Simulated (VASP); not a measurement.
# SnPt3 (Pm-3m) in VASP: further runs

SnPt3 is run at these levels: r2SCAN; tasks: single point.

Everything below comes from runs of VASP 6.6.1. Logs are shortened: lines on timing, memory, paths and dates and some standing lists are left out, and cuts for length are marked.

### Step 1. The cell of the first run

Symmetry: Pm-3m, No. 221, cubic system. Conventional cell: a = 4.052 Å, b = 4.052 Å, c = 4.052 Å, α = 90.00°, β = 90.00°, γ = 90.00°. Within 3.8 Å of Sn (site symmetry m-3m) lie 12 Pt at 2.87 Å. Within 3.8 Å of Pt (site symmetry 4/mmm) lie 4 Sn at 2.87 Å and 8 Pt at 2.87 Å.

### Step 2. Single point, r2SCAN

POSCAR

```
SnPt3
1.0
    4.0518625100      0.0000000000      0.0000000000
    0.0000000000      4.0518625100      0.0000000000
    0.0000000000      0.0000000000      4.0518625100
Sn Pt
1 3
Direct
    0.0000000000      0.0000000000      0.0000000000
    0.0000000000      0.5000000000      0.5000000000
    0.5000000000      0.0000000000      0.5000000000
    0.5000000000      0.5000000000      0.0000000000
```

INCAR.step1

```
SYSTEM = SnPt3
PREC = Accurate
ENCUT = 520
ISMEAR = -1
SIGMA = 0.1
LREAL = .FALSE.
LASPH = .TRUE.
NELM = 100
NBANDS = 30
GGA = PE
ALGO = Normal
EDIFF = 1E-4
LWAVE = .TRUE.
LCHARG = .FALSE.
```

INCAR.step2

```
SYSTEM = SnPt3
PREC = Accurate
ENCUT = 520
EDIFF = 1E-6
ISMEAR = -1
SIGMA = 0.1
LREAL = .FALSE.
LASPH = .TRUE.
NELM = 100
ALGO = Normal
ISIF = 2
LWAVE = .FALSE.
LCHARG = .FALSE.
METAGGA = R2SCAN
LMIXTAU = .TRUE.
NBANDS = 30
ISTART = 1
```

KPOINTS

```
Automatic mesh
0
G
  8 8 8
  0 0 0
```

Potentials or basis: VASP PAW PBE potentials, release 64 (Sn_d, Pt).

Launch:

```sh
$ cat potpaw_PBE.64/Sn_d/POTCAR potpaw_PBE.64/Pt/POTCAR > POTCAR
$ cp INCAR.step1 INCAR
$ mpirun -np 1 vasp_std > vasp.out
$ cp INCAR.step2 INCAR
$ mpirun -np 1 vasp_std > vasp.out
```

OUTCAR:

```text
SYSTEM = SnPt3
   PREC = Accurate
   ENCUT = 520
   EDIFF = 1E-6
   ISMEAR = -1
   LREAL = .FALSE.
   LASPH = .TRUE.
   NELM = 100
   ISIF = 2
   METAGGA = R2SCAN
   ISTART = 1

 ion  position               nearest neighbor table
   1  0.000  0.000  0.000-   2 2.87   3 2.87   4 2.87   2 2.87   3 2.87   2 2.87   4 2.87   2 2.87
                             3 2.87   4 2.87   3 2.87   4 2.87
   2  0.000  0.500  0.500-   1 2.87   3 2.87   4 2.87   1 2.87   4 2.87   1 2.87   3 2.87   1 2.87
                             3 2.87   4 2.87   4 2.87   3 2.87
   3  0.500  0.000  0.500-   1 2.87   2 2.87   4 2.87   1 2.87   4 2.87   2 2.87   4 2.87   4 2.87
                             1 2.87   2 2.87   1 2.87   2 2.87
   4  0.500  0.500  0.000-   1 2.87   2 2.87   3 2.87   2 2.87   3 2.87   1 2.87   3 2.87   3 2.87
                             1 2.87   2 2.87   2 2.87   1 2.87

  LATTYP: Found a simple cubic cell.
 ALAT       =     4.0518625100

  Lattice vectors:

 A1 = (   4.0518625100,   0.0000000000,   0.0000000000)
 A2 = (   0.0000000000,   4.0518625100,   0.0000000000)
 A3 = (   0.0000000000,   0.0000000000,   4.0518625100)

Analysis of symmetry for initial positions (statically):
=====================================================================
 Subroutine PRICEL returns:
 Original cell was already a primitive cell.

 Routine SETGRP: Setting up the symmetry group for a
 simple cubic supercell.

 Subroutine GETGRP returns: Found 48 space group operations
 (whereof 48 operations were pure point group operations)
 out of a pool of 48 trial point group operations.

The static configuration has the point symmetry O_h .

Analysis of symmetry for dynamics (positions and initial velocities):
=====================================================================
 Subroutine PRICEL returns:
 Original cell was already a primitive cell.

 Routine SETGRP: Setting up the symmetry group for a
 simple cubic supercell.

 Subroutine GETGRP returns: Found 48 space group operations
 (whereof 48 operations were pure point group operations)
 out of a pool of 48 trial point group operations.

The dynamic configuration has the point symmetry O_h .

 Subroutine INISYM returns: Found 48 space group operations
 (whereof 48 operations are pure point group operations),
 and found     1 'primitive' translations

----------------------------------------------------------------------------------------

                                     Primitive cell

  volume of cell :      66.5218

  direct lattice vectors                    reciprocal lattice vectors
     4.051862510  0.000000000  0.000000000     0.246800082  0.000000000  0.000000000
     0.000000000  4.051862510  0.000000000     0.000000000  0.246800082  0.000000000
     0.000000000  0.000000000  4.051862510     0.000000000  0.000000000  0.246800082

  length of vectors
     4.051862510  4.051862510  4.051862510     0.246800082  0.246800082  0.246800082

  position of ions in fractional coordinates (direct lattice)
     0.000000000  0.000000000  0.000000000
     0.000000000  0.500000000  0.500000000
     0.500000000  0.000000000  0.500000000
     0.500000000  0.500000000  0.000000000

  ion indices of the primitive-cell ions
   primitive index   ion index
                 1           1
                 2           2
                 3           3
                 4           4

----------------------------------------------------------------------------------------

 KPOINTS: Automatic mesh

Automatic generation of k-mesh.
 Grid dimensions read from file:
 generate k-points for:    8    8    8

 Generating k-lattice:

  Cartesian coordinates                     Fractional coordinates (reciprocal lattice)
     0.030850010  0.000000000  0.000000000     0.125000000  0.000000000  0.000000000
     0.000000000  0.030850010  0.000000000     0.000000000  0.125000000  0.000000000
     0.000000000  0.000000000  0.030850010     0.000000000  0.000000000  0.125000000

  Length of vectors
     0.030850010  0.030850010  0.030850010

  Shift w.r.t. Gamma in fractional coordinates (k-lattice)
     0.000000000  0.000000000  0.000000000

 Subroutine IBZKPT returns following result:
 ===========================================

 Found     35 irreducible k-points:

 Following reciprocal coordinates:
            Coordinates               Weight
  0.000000  0.000000  0.000000      1.000000
  0.125000  0.000000  0.000000      6.000000
  0.250000  0.000000  0.000000      6.000000
  0.375000  0.000000  0.000000      6.000000
  0.500000  0.000000  0.000000      3.000000
  0.125000  0.125000  0.000000     12.000000
[... 16 lines left out ...]
  0.375000  0.375000  0.125000     24.000000
  0.500000  0.375000  0.125000     24.000000
 [... further k-points ...]
   k-points           NKPTS =     35   k-points in BZ     NKDIM =     35   number of bands    NBANDS=     30
   number of dos      NEDOS =    301   number of ions     NIONS =      4
   total plane-waves  NPLWV =  27000
   dimension x,y,z NGX =    30 NGY =   30 NGZ =   30
   dimension x,y,z NGXF=    60 NGYF=   60 NGZF=   60
   ions per type =               1   3
   NGX,Y,Z   is equivalent  to a cutoff of  12.31, 12.31, 12.31 a.u.
   NGXF,Y,Z  is equivalent  to a cutoff of  24.62, 24.62, 24.62 a.u.
 SYSTEM =  SnPt3
   PREC   = accura    normal or accurate (medium, high low for compatibility)
   ISTART =      1    job   : 0-new  1-cont  2-samecut
   ICHARG =      0    charge: 1-file 2-atom 10-const
   ISPIN  =      1    spin polarized calculation?
   LNONCOLLINEAR =      F non collinear calculations
   LSORBIT =      F    spin-orbit coupling
   LASPH  =      T    aspherical Exc in radial PAW
   ENCUT  =  520.0 eV  38.22 Ry    6.18 a.u.   7.53  7.53  7.53*2*pi/ulx,y,z
   NELM   =    100;   NELMIN=  2; NELMDL=  0     # of ELM steps
   EDIFF  = 0.1E-05   stopping-criterion for ELM
   LREAL  =      F    real-space projection
   EDIFFG = 0.1E-04   stopping-criterion for IOM
   NSW    =      0    number of steps for IOM
   IBRION =     -1    ionic relax: 0-MD 1-quasi-New 2-CG
   NFREE  =      0    steps in history (QN), initial steepest desc. (CG)
   ISIF   =      2    stress and relaxation
   ISYM   =      2    0-nonsym 1-usesym 2-fastsym
   POTIM  = 0.5000    time-step for ionic-motion
   TEBEG  =    0.0;   TEEND  =   0.0 temperature during run
   PSTRESS=    0.0 pullay stress
   NELECT =      44.0000    total number of electrons
   NUPDOWN=      -1.0000    fix difference up-down
   EMIN   =  10.00;   EMAX   =-10.00  energy-range for DOS
   EFERMI =   0.00;   METHOD = LEGACY
   ISMEAR =    -1;   SIGMA  =   0.10  broadening in eV -4-tet -1-fermi 0-gaus
   EFERMI_NEDOS =   21; number of points for ismear=-14 and -15
   IALGO  =     38    algorithm
   IMIX   =      4    mixing-type and parameters
     AMIX     =   0.40;   BMIX     =  1.00
     AMIX_MAG =   1.60;   BMIX_MAG =  1.00
  volume/ion in A,a.u.               =      16.63       112.23
  Fermi-wavevector in a.u.,A,eV,Ry     =   1.426388  2.695483 27.682180  2.034583
  Thomas-Fermi vector in A             =   2.546670
   LORBIT       =      0    0 simple, 1 ext, 2 COOP (PROOUT), +10 PAW based schemes
   METAGGA = R2SCAN    functional components
   LHFCALC =     F    Hartree Fock is set to
   AEXX    =    0.0000 exact exchange contribution
   IVDW    =     0    specifies the selected vdW correction
   LEPSILON=     F    determine dielectric tensor
   LRPA    =     F    only Hartree local field effects (RPA)
 non-spin polarized calculation
  energy-cutoff  :      520.00
  volume of cell :       66.52
 maximum number of plane-waves:      1856
   NGX = 15   NGY = 15   NGZ = 15

 number of electron      44.0000000 magnetization

 Free energy of the ion-electron system (eV)
  ---------------------------------------------------
  ext. energy  EPLUGINS =         0.00000000
  ---------------------------------------------------
  free energy    TOTEN  =      -180.82097544 eV

  energy without entropy =     -180.78071359  energy(sigma->0) =     -180.80084452

 E-fermi :  11.1248     XC(G=0): -14.0112

 val. band max:       11.1125352044   @ k =   0.5000   0.3750   0.3750
 cond. band min:      11.1566872283   @ k =   0.5000   0.3750   0.3750
 fundamental gap:      0.0441520239
 Fermi energy:        11.1247552844

 k-point     1 :       0.0000    0.0000    0.0000
  band No.  band energies     occupation
      1     -11.5586      2.00000
      2     -11.5586      2.00000
      3     -11.5488      2.00000
      4     -11.5488      2.00000
      5     -11.5488      2.00000
      6      -0.9168      2.00000
[... 22 lines left out ...]
     29      19.2745      0.00000
     30      19.2745      0.00000

 k-point     2 :       0.1250    0.0000    0.0000
  band No.  band energies     occupation
      1     -11.5567      2.00000
      2     -11.5531      2.00000
      3     -11.5485      2.00000
      4     -11.5471      2.00000
      5     -11.5471      2.00000
      6      -0.7394      2.00000
[... 22 lines left out ...]
     29      19.3453      0.00000
     30      20.0233      0.00000

 k-point     3 :       0.2500    0.0000    0.0000
  band No.  band energies     occupation
      1     -11.5520      2.00000
      2     -11.5476      2.00000
      3     -11.5428      2.00000
      4     -11.5428      2.00000
      5     -11.5398      2.00000
      6      -0.2223      2.00000
[... 22 lines left out ...]
     29      18.8404      0.00000
     30      19.7200      0.00000

 k-point     4 :       0.3750    0.0000    0.0000
  band No.  band energies     occupation
      1     -11.5474      2.00000
      2     -11.5467      2.00000
      3     -11.5385      2.00000
      4     -11.5385      2.00000
      5     -11.5264      2.00000
      6       0.5626      2.00000
[... 22 lines left out ...]
     29      18.9709      0.00000
     30      19.4657      0.00000

 k-point     5 :       0.5000    0.0000    0.0000
  band No.  band energies     occupation
      1     -11.5464      2.00000
      2     -11.5455      2.00000
      3     -11.5367      2.00000
      4     -11.5367      2.00000
      5     -11.5209      2.00000
      6       1.1682      2.00000
[... 22 lines left out ...]
     29      18.7190      0.00000
     30      19.7749      0.00000
[... 526 lines left out ...]
     29      20.5326      0.00000
     30      21.4196      0.00000

 k-point    22 :       0.5000    0.2500    0.1250
  band No.  band energies     occupation
      1     -11.5492      2.00000
      2     -11.5432      2.00000
      3     -11.5404      2.00000
      4     -11.5329      2.00000
      5     -11.5111      2.00000
      6       1.6173      2.00000
[... 22 lines left out ...]
     29      20.8984      0.00000
     30      21.1838      0.00000

 k-point    23 :       0.3750    0.3750    0.1250
  band No.  band energies     occupation
      1     -11.5555      2.00000
      2     -11.5417      2.00000
      3     -11.5412      2.00000
      4     -11.5297      2.00000
      5     -11.5074      2.00000
      6       1.6633      2.00000
[... 22 lines left out ...]
     29      20.6297      0.00000
     30      21.3611      0.00000

 k-point    24 :       0.5000    0.3750    0.1250
  band No.  band energies     occupation
      1     -11.5581      2.00000
      2     -11.5414      2.00000
      3     -11.5405      2.00000
      4     -11.5291      2.00000
      5     -11.5035      2.00000
      6       1.9203      2.00000
[... 22 lines left out ...]
     29      19.9266      0.00000
     30      21.3924      0.00000

 [... further k-points ...]

------------------------ aborting loop because EDIFF is reached ----------------------------------------

  FORCE on cell =-STRESS in cart. coord.  units (eV):
  Direction    XX          YY          ZZ          XY          YZ          ZX
  --------------------------------------------------------------------------------------
  -------------------------------------------------------------------------------------
  Total       -1.4883515     -1.4883515     -1.4883515      0.0000000      0.0000000     -0.0000000
  in kB      -35.8469308    -35.8469308    -35.8469308      0.0000000      0.0000000     -0.0000000
  external PRESSURE =     -35.8469308 kB  Pullay stress =       0.0000000 kB

 VOLUME and BASIS-vectors are now :
 -----------------------------------------------------------------------------
  energy-cutoff  :      520.00
  volume of cell :       66.52
      direct lattice vectors                 reciprocal lattice vectors
     4.051862510  0.000000000  0.000000000     0.246800082  0.000000000  0.000000000
     0.000000000  4.051862510  0.000000000     0.000000000  0.246800082  0.000000000
     0.000000000  0.000000000  4.051862510     0.000000000  0.000000000  0.246800082

 POSITION                                       TOTAL-FORCE (eV/Angst)
 -----------------------------------------------------------------------------------
      0.00000      0.00000      0.00000         0.000000      0.000000      0.000000
      0.00000      2.02593      2.02593         0.000000      0.000000      0.000000
      2.02593      0.00000      2.02593         0.000000      0.000000      0.000000
      2.02593      2.02593      0.00000         0.000000      0.000000      0.000000
 -----------------------------------------------------------------------------------
    total drift:                                0.000000      0.000000     -0.000000

  FREE ENERGIE OF THE ION-ELECTRON SYSTEM (eV)
  ---------------------------------------------------
  free  energy   TOTEN  =      -180.8209754419 eV

  energy  without entropy=     -180.7807135906  energy(sigma->0) =     -180.80084452
```

Wall time 89 s (1 thread of Intel Xeon 6975P-C (Granite Rapids), shared host); peak memory 0.21 GiB.

Results:

* Free energy: -180.8210 eV
* Pressure: -3.6 GPa
* Band gap on the k mesh: zero (bands 22 and 23 overlap by 0.47 eV)

Caveat: the cell stands under tension; the PAW data sets were made with another functional, which shifts forces and pressure a little; spin-orbit coupling is left out, which moves the levels of the heavy elements.

(Continued in part 2 of 2.)

The gap in the log of VASP goes by the Fermi energy; the results here count the filled bands.